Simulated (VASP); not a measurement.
**Ti3Nb: single point with PBEsol**

Ti3Nb:

```xyz
4
Lattice="4.1472 0.0000 0.0000 0.0000 4.1472 0.0000 0.0000 0.0000 4.1472" Properties=species:S:1:pos:R:3 pbc="T T T"
Ti    0.0000    2.0736    2.0736
Ti    2.0736    0.0000    2.0736
Ti    2.0736    2.0736    0.0000
Nb    0.0000    0.0000    0.0000
```

```
Program             : VASP 6.6.1
Task                : single point
Functional          : PBEsol
Potentials or basis : VASP PAW PBE potentials, release 64 (Ti_sv, Nb_sv)
Cutoff              : 520 eV
k mesh              : 6 × 6 × 6
Occupations         : methfessel-paxton, width 0.1 eV
Spin                : no spin polarisation
```

```yaml
Pressure: -6.5 GPa
```

Levels at points of the mesh, in eV from the Fermi level:
| k point | band 22 | band 23 | band 24 | band 25 | band 26 | band 27 |
| --- | --- | --- | --- | --- | --- | --- |
| (0.00, 0.00, 0.00) | -2.18 | -2.18 | 0.66 | 0.66 | 0.66 | 2.40 |
| (0.50, 0.00, 0.00) | -0.91 | -0.91 | -0.68 | -0.36 | -0.36 | 0.93 |
| (0.50, 0.50, 0.00) | -0.87 | -0.62 | -0.46 | -0.31 | -0.23 | -0.13 |
| (0.50, 0.50, 0.50) | 0.31 | 0.46 | 0.54 | 0.54 | 0.54 | 0.61 |

Run time: 23 s on 1 thread of Intel(R) Xeon(R) 6975P-C (Granite Rapids) (shared host), peak memory 0.19 GiB.

Caveat: the PAW data sets were made with another functional, which shifts forces and pressure a little.
